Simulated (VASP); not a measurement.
# AlTl3As4 (P-43m) in VASP: a series of runs

AlTl3As4 is run at these levels: PBE; tasks: single point, relaxation of cell and atoms.

All numbers are computed with VASP 6.6.1; they aren't measurements. Logs are shortened: lines on timing, memory, paths and dates and some standing lists are left out, and cuts for length are marked.

## Step 1: The cell of the first run

The structure is cubic, space group P-43m (No. 215). Conventional cell: a = 6.191 Å, b = 6.191 Å, c = 6.191 Å, α = 90.00°, β = 90.00°, γ = 90.00°. Within 3.6 Å of Tl (site symmetry -42m) lie 4 As at 2.74 Å. Within 3.3 Å of Al (site symmetry -43m) lie 4 As at 2.52 Å. Within 3.3 Å of As (site symmetry 3m) lie 1 Al at 2.52 Å and 3 Tl at 2.74 Å.

## Step 2: Single point, PBE

INCAR

```
SYSTEM = AlTl3As4
PREC = Accurate ; ENCUT = 520
EDIFF = 1E-6 ; ISMEAR = 0
SIGMA = 0.1 ; LREAL = .FALSE.
LASPH = .TRUE. ; NELM = 100
ALGO = Normal ; ISIF = 2
LWAVE = .FALSE. ; LCHARG = .TRUE.
GGA = PE ; LELF = .TRUE.
LVHAR = .TRUE. ; NBANDS = 41
```

KPOINTS

```
Automatic mesh
0
G
  6 6 6
  0 0 0
```

POSCAR

```
AlTl3As4
1.0
    6.1914022815      0.0000000000      0.0000000000
    0.0000000000     -6.1914022815      0.0000000000
    0.0000000000      0.0000000000     -6.1914022815
Tl Al As
3 1 4
Direct
    0.0000000000      0.0000000000      0.0000000000
    0.5000000000      0.0000000000      0.5000000000
    0.0000000000      0.5000000000      0.5000000000
    0.5000000000      0.5000000000      0.0000000000
    0.7349666669      0.7349666669      0.7650333331
    0.2650333331      0.2650333331      0.7650333331
    0.2650333331      0.7349666669      0.2349666669
    0.7349666669      0.2650333331      0.2349666669
```

Potentials or basis: VASP PAW PBE potentials, release 64 (Tl_d, Al, As).

Command:

```bash
cat potpaw_PBE.64/Tl_d/POTCAR potpaw_PBE.64/Al/POTCAR potpaw_PBE.64/As/POTCAR > POTCAR
mpirun -np 1 vasp_std > vasp.out
```

OUTCAR:

```text
SYSTEM = AlTl3As4
   PREC = Accurate
   ENCUT = 520
   EDIFF = 1E-6
   ISMEAR = 0
   LREAL = .FALSE.
   LASPH = .TRUE.
   NELM = 100
   ISIF = 2
   GGA = PE

 ion  position               nearest neighbor table
   1  0.000  0.000  0.000-   5 2.74   6 2.74   7 2.74   8 2.74
   2  0.500  0.000  0.500-   5 2.74   6 2.74   7 2.74   8 2.74
   3  0.000  0.500  0.500-   5 2.74   6 2.74   7 2.74   8 2.74
   4  0.500  0.500  0.000-   5 2.52   6 2.52   7 2.52   8 2.52
   5  0.735  0.735  0.765-   4 2.52   2 2.74   3 2.74   1 2.74
   6  0.265  0.265  0.765-   4 2.52   2 2.74   3 2.74   1 2.74
   7  0.265  0.735  0.235-   4 2.52   2 2.74   3 2.74   1 2.74
   8  0.735  0.265  0.235-   4 2.52   2 2.74   3 2.74   1 2.74

  LATTYP: Found a simple cubic cell.
 ALAT       =     6.1914022815

  Lattice vectors:

 A1 = (   6.1914022815,   0.0000000000,   0.0000000000)
 A2 = (   0.0000000000,  -6.1914022815,   0.0000000000)
 A3 = (   0.0000000000,   0.0000000000,  -6.1914022815)

Analysis of symmetry for initial positions (statically):
=====================================================================
 Subroutine PRICEL returns:
 Original cell was already a primitive cell.

 Routine SETGRP: Setting up the symmetry group for a
 simple cubic supercell.

 Subroutine GETGRP returns: Found 24 space group operations
 (whereof  8 operations were pure point group operations)
 out of a pool of 48 trial point group operations.

The static configuration has the point symmetry D_2d.
 The point group associated with its full space group is T_d .

Analysis of symmetry for dynamics (positions and initial velocities):
=====================================================================
 Subroutine PRICEL returns:
 Original cell was already a primitive cell.

 Routine SETGRP: Setting up the symmetry group for a
 simple cubic supercell.

 Subroutine GETGRP returns: Found 24 space group operations
 (whereof  8 operations were pure point group operations)
 out of a pool of 48 trial point group operations.

The dynamic configuration has the point symmetry D_2d.
 The point group associated with its full space group is T_d .

 Subroutine INISYM returns: Found 24 space group operations
 (whereof  8 operations are pure point group operations),
 and found     1 'primitive' translations

----------------------------------------------------------------------------------------

                                     Primitive cell

  volume of cell :     237.3379

  direct lattice vectors                    reciprocal lattice vectors
     6.191402282  0.000000000  0.000000000     0.161514299  0.000000000  0.000000000
     0.000000000 -6.191402282  0.000000000     0.000000000 -0.161514299  0.000000000
     0.000000000  0.000000000 -6.191402282     0.000000000  0.000000000 -0.161514299

  length of vectors
     6.191402282  6.191402282  6.191402282     0.161514299  0.161514299  0.161514299

  position of ions in fractional coordinates (direct lattice)
     0.000000000  0.000000000  0.000000000
     0.500000000  0.000000000  0.500000000
     0.000000000  0.500000000  0.500000000
     0.500000000  0.500000000  0.000000000
     0.734966667  0.734966667  0.765033333
     0.265033333  0.265033333  0.765033333
     0.265033333  0.734966667  0.234966667
     0.734966667  0.265033333  0.234966667

  ion indices of the primitive-cell ions
   primitive index   ion index
                 1           1
                 2           2
                 3           3
                 4           4
                 5           5
                 6           6
                 7           7
                 8           8

----------------------------------------------------------------------------------------

 KPOINTS: Automatic mesh

Automatic generation of k-mesh.
 Grid dimensions read from file:
 generate k-points for:    6    6    6

 Generating k-lattice:

  Cartesian coordinates                     Fractional coordinates (reciprocal lattice)
     0.026919050  0.000000000  0.000000000     0.166666667  0.000000000  0.000000000
     0.000000000 -0.026919050  0.000000000     0.000000000  0.166666667  0.000000000
     0.000000000  0.000000000 -0.026919050     0.000000000  0.000000000  0.166666667

  Length of vectors
     0.026919050  0.026919050  0.026919050

  Shift w.r.t. Gamma in fractional coordinates (k-lattice)
     0.000000000  0.000000000  0.000000000

 Subroutine IBZKPT returns following result:
 ===========================================

 Found     20 irreducible k-points:

 Following reciprocal coordinates:
            Coordinates               Weight
  0.000000  0.000000  0.000000      1.000000
  0.166667  0.000000  0.000000      6.000000
  0.333333  0.000000  0.000000      6.000000
  0.500000  0.000000  0.000000      3.000000
  0.166667  0.166667  0.000000     12.000000
  0.333333  0.166667  0.000000     24.000000
[... 12 lines left out ...]
  0.500000  0.500000  0.333333      6.000000
  0.500000  0.500000  0.500000      1.000000
   k-points           NKPTS =     20   k-points in BZ     NKDIM =     20   number of bands    NBANDS=     41
   number of dos      NEDOS =    301   number of ions     NIONS =      8
   total plane-waves  NPLWV = 110592
   dimension x,y,z NGX =    48 NGY =   48 NGZ =   48
   dimension x,y,z NGXF=    96 NGYF=   96 NGZF=   96
   ions per type =               3   1   4
   NGX,Y,Z   is equivalent  to a cutoff of  12.89, 12.89, 12.89 a.u.
   NGXF,Y,Z  is equivalent  to a cutoff of  25.78, 25.78, 25.78 a.u.
 SYSTEM =  AlTl3As4
   PREC   = accura    normal or accurate (medium, high low for compatibility)
   ISTART =      0    job   : 0-new  1-cont  2-samecut
   ICHARG =      2    charge: 1-file 2-atom 10-const
   ISPIN  =      1    spin polarized calculation?
   LNONCOLLINEAR =      F non collinear calculations
   LSORBIT =      F    spin-orbit coupling
   LASPH  =      T    aspherical Exc in radial PAW
   ENCUT  =  520.0 eV  38.22 Ry    6.18 a.u.  11.51 11.51 11.51*2*pi/ulx,y,z
   NELM   =    100;   NELMIN=  2; NELMDL= -5     # of ELM steps
   EDIFF  = 0.1E-05   stopping-criterion for ELM
   LREAL  =      F    real-space projection
   EDIFFG = 0.1E-04   stopping-criterion for IOM
   NSW    =      0    number of steps for IOM
   IBRION =     -1    ionic relax: 0-MD 1-quasi-New 2-CG
   NFREE  =      0    steps in history (QN), initial steepest desc. (CG)
   ISIF   =      2    stress and relaxation
   ISYM   =      2    0-nonsym 1-usesym 2-fastsym
   POTIM  = 0.5000    time-step for ionic-motion
   TEBEG  =    0.0;   TEEND  =   0.0 temperature during run
   PSTRESS=    0.0 pullay stress
   NELECT =      62.0000    total number of electrons
   NUPDOWN=      -1.0000    fix difference up-down
   EMIN   =  10.00;   EMAX   =-10.00  energy-range for DOS
   EFERMI =   0.00;   METHOD = LEGACY
   ISMEAR =     0;   SIGMA  =   0.10  broadening in eV -4-tet -1-fermi 0-gaus
   EFERMI_NEDOS =   21; number of points for ismear=-14 and -15
   IALGO  =     38    algorithm
   IMIX   =      4    mixing-type and parameters
     AMIX     =   0.40;   BMIX     =  1.00
     AMIX_MAG =   1.60;   BMIX_MAG =  1.00
  volume/ion in A,a.u.               =      29.67       200.20
  Fermi-wavevector in a.u.,A,eV,Ry     =   1.046525  1.977646 14.901306  1.095215
  Thomas-Fermi vector in A             =   2.181367
   LORBIT       =      0    0 simple, 1 ext, 2 COOP (PROOUT), +10 PAW based schemes
   GGA     = PE    functional components
   LHFCALC =     F    Hartree Fock is set to
   AEXX    =    0.0000 exact exchange contribution
   IVDW    =     0    specifies the selected vdW correction
   LEPSILON=     F    determine dielectric tensor
   LRPA    =     F    only Hartree local field effects (RPA)
 non-spin polarized calculation
 Gauss-broadening in eV      SIGMA  =   0.10
  energy-cutoff  :      520.00
  volume of cell :      237.34
 maximum number of plane-waves:      6432
 NGX is ok and might be reduce to    48
   NGX = 23   NGY = 23   NGZ = 23

 number of electron      61.9999984 magnetization

 Free energy of the ion-electron system (eV)
  ---------------------------------------------------
  ext. energy  EPLUGINS =         0.00000000
  ---------------------------------------------------
  free energy    TOTEN  =       -29.20754552 eV

  energy without entropy =      -29.20490058  energy(sigma->0) =      -29.20622305

 E-fermi :   3.4736     XC(G=0):  -8.7350

 val. band max:        3.4191137549   @ k =   0.0000   0.0000   0.0000
 cond. band min:       3.5137622091   @ k =   0.5000   0.5000   0.5000
 fundamental gap:      0.0946484542
 Fermi energy:         3.4735543397

 k-point     1 :       0.0000    0.0000    0.0000
  band No.  band energies     occupation
      1      -8.3193      2.00000
      2      -8.3193      2.00000
      3      -8.3193      2.00000
      4      -8.2196      2.00000
      5      -7.7873      2.00000
      6      -7.7873      2.00000
[... 33 lines left out ...]
     40       7.4406      0.00000
     41       7.4406      0.00000

 k-point     2 :       0.1667    0.0000    0.0000
  band No.  band energies     occupation
      1      -8.3335      2.00000
      2      -8.3173      2.00000
      3      -8.3173      2.00000
      4      -8.1979      2.00000
      5      -7.7845      2.00000
      6      -7.7845      2.00000
[... 33 lines left out ...]
     40       7.7789      0.00000
     41       7.7789      0.00000

 k-point     3 :       0.3333    0.0000    0.0000
  band No.  band energies     occupation
      1      -8.3488      2.00000
      2      -8.3131      2.00000
      3      -8.3131      2.00000
      4      -8.1738      2.00000
      5      -7.7748      2.00000
      6      -7.7748      2.00000
[... 699 lines left out ...]
      2      -8.2496      2.00000
      3      -8.2414      2.00000
      4      -8.2414      2.00000
      5      -7.7684      2.00000
      6      -7.7669      2.00000
[... 33 lines left out ...]
     40       8.0633      0.00000
     41       8.5094      0.00000

 k-point    20 :       0.5000    0.5000    0.5000
  band No.  band energies     occupation
      1      -8.4770      2.00000
      2      -8.2434      2.00000
      3      -8.2434      2.00000
      4      -8.2434      2.00000
      5      -7.7697      2.00000
      6      -7.7697      2.00000
[... 33 lines left out ...]
     40       8.0587      0.00000
     41       8.6169      0.00000

------------------------ aborting loop because EDIFF is reached ----------------------------------------

  FORCE on cell =-STRESS in cart. coord.  units (eV):
  Direction    XX          YY          ZZ          XY          YZ          ZX
  --------------------------------------------------------------------------------------
  -------------------------------------------------------------------------------------
  Total        0.0194674      0.0194674      0.0194674      0.0000000      0.0000000     -0.0000000
  in kB        0.1314172      0.1314172      0.1314172      0.0000000      0.0000000     -0.0000000
  external PRESSURE =       0.1314172 kB  Pullay stress =       0.0000000 kB

 VOLUME and BASIS-vectors are now :
 -----------------------------------------------------------------------------
  energy-cutoff  :      520.00
  volume of cell :      237.34
      direct lattice vectors                 reciprocal lattice vectors
     6.191402282  0.000000000  0.000000000     0.161514299  0.000000000  0.000000000
     0.000000000 -6.191402282  0.000000000     0.000000000 -0.161514299  0.000000000
     0.000000000  0.000000000 -6.191402282     0.000000000  0.000000000 -0.161514299

 POSITION                                       TOTAL-FORCE (eV/Angst)
 -----------------------------------------------------------------------------------
      0.00000      0.00000      0.00000         0.000000      0.000000      0.000000
      3.09570      0.00000     -3.09570        -0.000000      0.000000      0.000000
      0.00000     -3.09570     -3.09570         0.000000     -0.000000      0.000000
      3.09570     -3.09570      0.00000         0.000000      0.000000      0.000000
      4.55047     -4.55047     -4.73663         0.001533     -0.001533      0.001533
      1.64093     -1.64093     -4.73663        -0.001533      0.001533      0.001533
      1.64093     -4.55047     -1.45477        -0.001533     -0.001533     -0.001533
      4.55047     -1.64093     -1.45477         0.001533      0.001533     -0.001533
 -----------------------------------------------------------------------------------
    total drift:                               -0.000000      0.000000      0.000000

  FREE ENERGIE OF THE ION-ELECTRON SYSTEM (eV)
  ---------------------------------------------------
  free  energy   TOTEN  =       -29.2075455197 eV

  energy  without entropy=      -29.2049005837  energy(sigma->0) =      -29.20622305
```

It took 1.7 min on 1 thread of Intel Xeon 6975P-C (Granite Rapids), shared host; peak memory 0.42 GiB.

Results:

```yaml
Free_energy: -29.2075 eV
Pressure: 0.0 GPa
Band_gap_on_the_k_mesh: zero (filled and empty bands touch)
```

Forces on the atoms (eV/Å):
```
Tl   0.000  0.000  0.000
Tl   0.000  0.000  0.000
Tl   0.000  0.000  0.000
Al   0.000  0.000  0.000
As   0.002 -0.002  0.002
As  -0.002  0.002  0.002
As  -0.002 -0.002 -0.002
As   0.002  0.002 -0.002
```

Levels at points of the mesh, in eV from the Fermi level:
```
           k point  band 28  band 29  band 30  band 31  band 32  band 33  band 34  band 35
(0.00, 0.00, 0.00)    -1.94    -1.26    -0.05    -0.05    -0.05     1.09     1.09     1.88
(0.50, 0.00, 0.00)    -1.42    -1.42    -1.00    -1.00     1.59     1.75     2.47     2.65
(0.50, 0.50, 0.00)    -1.12    -1.12    -0.99    -0.42     1.33     2.04     2.04     2.68
(0.50, 0.50, 0.50)    -0.69    -0.69    -0.60    -0.60     0.04     0.04     0.04     1.19
```

Caveat: spin-orbit coupling is left out, which moves the levels of the heavy elements.

## Step 3: Relaxation of cell and atoms, PBE

This run uses another cell than the first one, of 29.83 Å³/atom.

INCAR

```
SYSTEM = AlTl3As4
PREC     = Accurate       ! precision mode
ENCUT    = 600            ! plane-wave cutoff, eV
EDIFF    = 1E-7           ! SCF threshold, eV
ISMEAR   = 0              ! smearing method
SIGMA    = 0.1            ! smearing width, eV
LREAL    = .FALSE.        ! projectors in reciprocal space
LASPH    = .TRUE.         ! aspherical terms in the spheres
NELM     = 100            ! most SCF steps
ALGO     = Normal         ! electronic algorithm
ISIF     = 3              ! what is computed and relaxed
LWAVE    = .FALSE.        ! write WAVECAR
LCHARG   = .FALSE.        ! write CHGCAR
GGA      = PE             ! functional
IBRION   = 2              ! ionic algorithm
NSW      = 80             ! ionic steps
EDIFFG   = -0.015         ! ionic threshold
```

KPOINTS is that of step 2.

POSCAR

```
AlTl3As4
1.0
    6.2023660566      0.0000000000      0.0000000000
    0.0000000000     -6.2023660566      0.0000000000
    0.0000000000      0.0000000000     -6.2023660566
Tl Al As
3 1 4
Direct
    0.0000000000      0.0000000000      0.0000000000
    0.5000000000      0.0000000000      0.5000000000
    0.0000000000      0.5000000000      0.5000000000
    0.5000000000      0.5000000000      0.0000000000
    0.7500000000      0.7500000000      0.7500000000
    0.2500000000      0.2500000000      0.7500000000
    0.2500000000      0.7500000000      0.2500000000
    0.7500000000      0.2500000000      0.2500000000
```

Potentials or basis: VASP PAW PBE potentials, release 64 (Tl_d, Al, As).

Command:

```bash
cat potpaw_PBE.64/Tl_d/POTCAR potpaw_PBE.64/Al/POTCAR potpaw_PBE.64/As/POTCAR > POTCAR
mpirun -np 1 vasp_std > vasp.out
```

Run time: 8 min. Hardware: 1 thread of Intel Xeon 6975P-C (Granite Rapids), shared host; peak memory 0.5 GiB.

The run converged. Its results:

| Property | Result |
| --- | --- |
| Free energy | -29.2078 eV |
| Relaxed volume | 29.71 Å³/atom |
| Relaxed cell | a = 6.195 Å, b = 6.195 Å, c = 6.195 Å, α = 90.00°, β = 90.00°, γ = 90.00° |
| Space group after relaxing (to 0.1 Å) | P-43m (No. 215) |
| Energy gained by relaxing | 51.9 meV/atom |
| Ionic steps | 6 |
| Pressure after relaxing | 0.0 GPa |
| Band gap on the k mesh | zero (filled and empty bands touch) |

The path:
```tsv
step	energy change (eV)	largest force (eV/Å)	pressure (GPa)	volume (Å³)
1	0.0000	1.2185	0.25	238.60
2	-0.2385	0.8080	-0.34	240.20
3	-0.3985	0.0624	-0.92	242.84
4	-0.4106	0.0582	0.48	235.02
5	-0.4149	0.0153	-0.01	237.61
6	-0.4149	0.0137	-0.03	237.72
```

Final structure:
```
CELL_PARAMETERS angstrom
6.19468 0.00000 0.00000
0.00000 -6.19468 0.00000
0.00000 0.00000 -6.19468
ATOMIC_POSITIONS crystal
Tl 0.00000 0.00000 0.00000
Tl 0.50000 0.00000 0.50000
Tl 0.00000 0.50000 0.50000
Al 0.50000 0.50000 0.00000
As 0.73484 0.73484 0.76516
As 0.26515 0.26515 0.76516
As 0.26515 0.73484 0.23484
As 0.73484 0.26515 0.23484
```

Levels at points of the mesh, in eV from the Fermi level:
```csv
k point,band 27,band 28,band 29,band 30,band 31,band 32,band 33,band 34,band 35,band 36
"(0.00, 0.00, 0.00)",-1.94,-1.94,-1.26,-0.05,-0.05,-0.05,1.09,1.09,1.88,1.88
"(0.50, 0.00, 0.00)",-2.52,-1.42,-1.42,-1.00,-1.00,1.59,1.75,2.47,2.66,3.03
"(0.50, 0.50, 0.00)",-2.41,-1.12,-1.12,-0.99,-0.41,1.32,2.04,2.04,2.68,4.28
"(0.50, 0.50, 0.50)",-0.69,-0.69,-0.69,-0.59,-0.59,0.04,0.04,0.04,1.19,4.21
```

Caveat: spin-orbit coupling is left out, which moves the levels of the heavy elements.
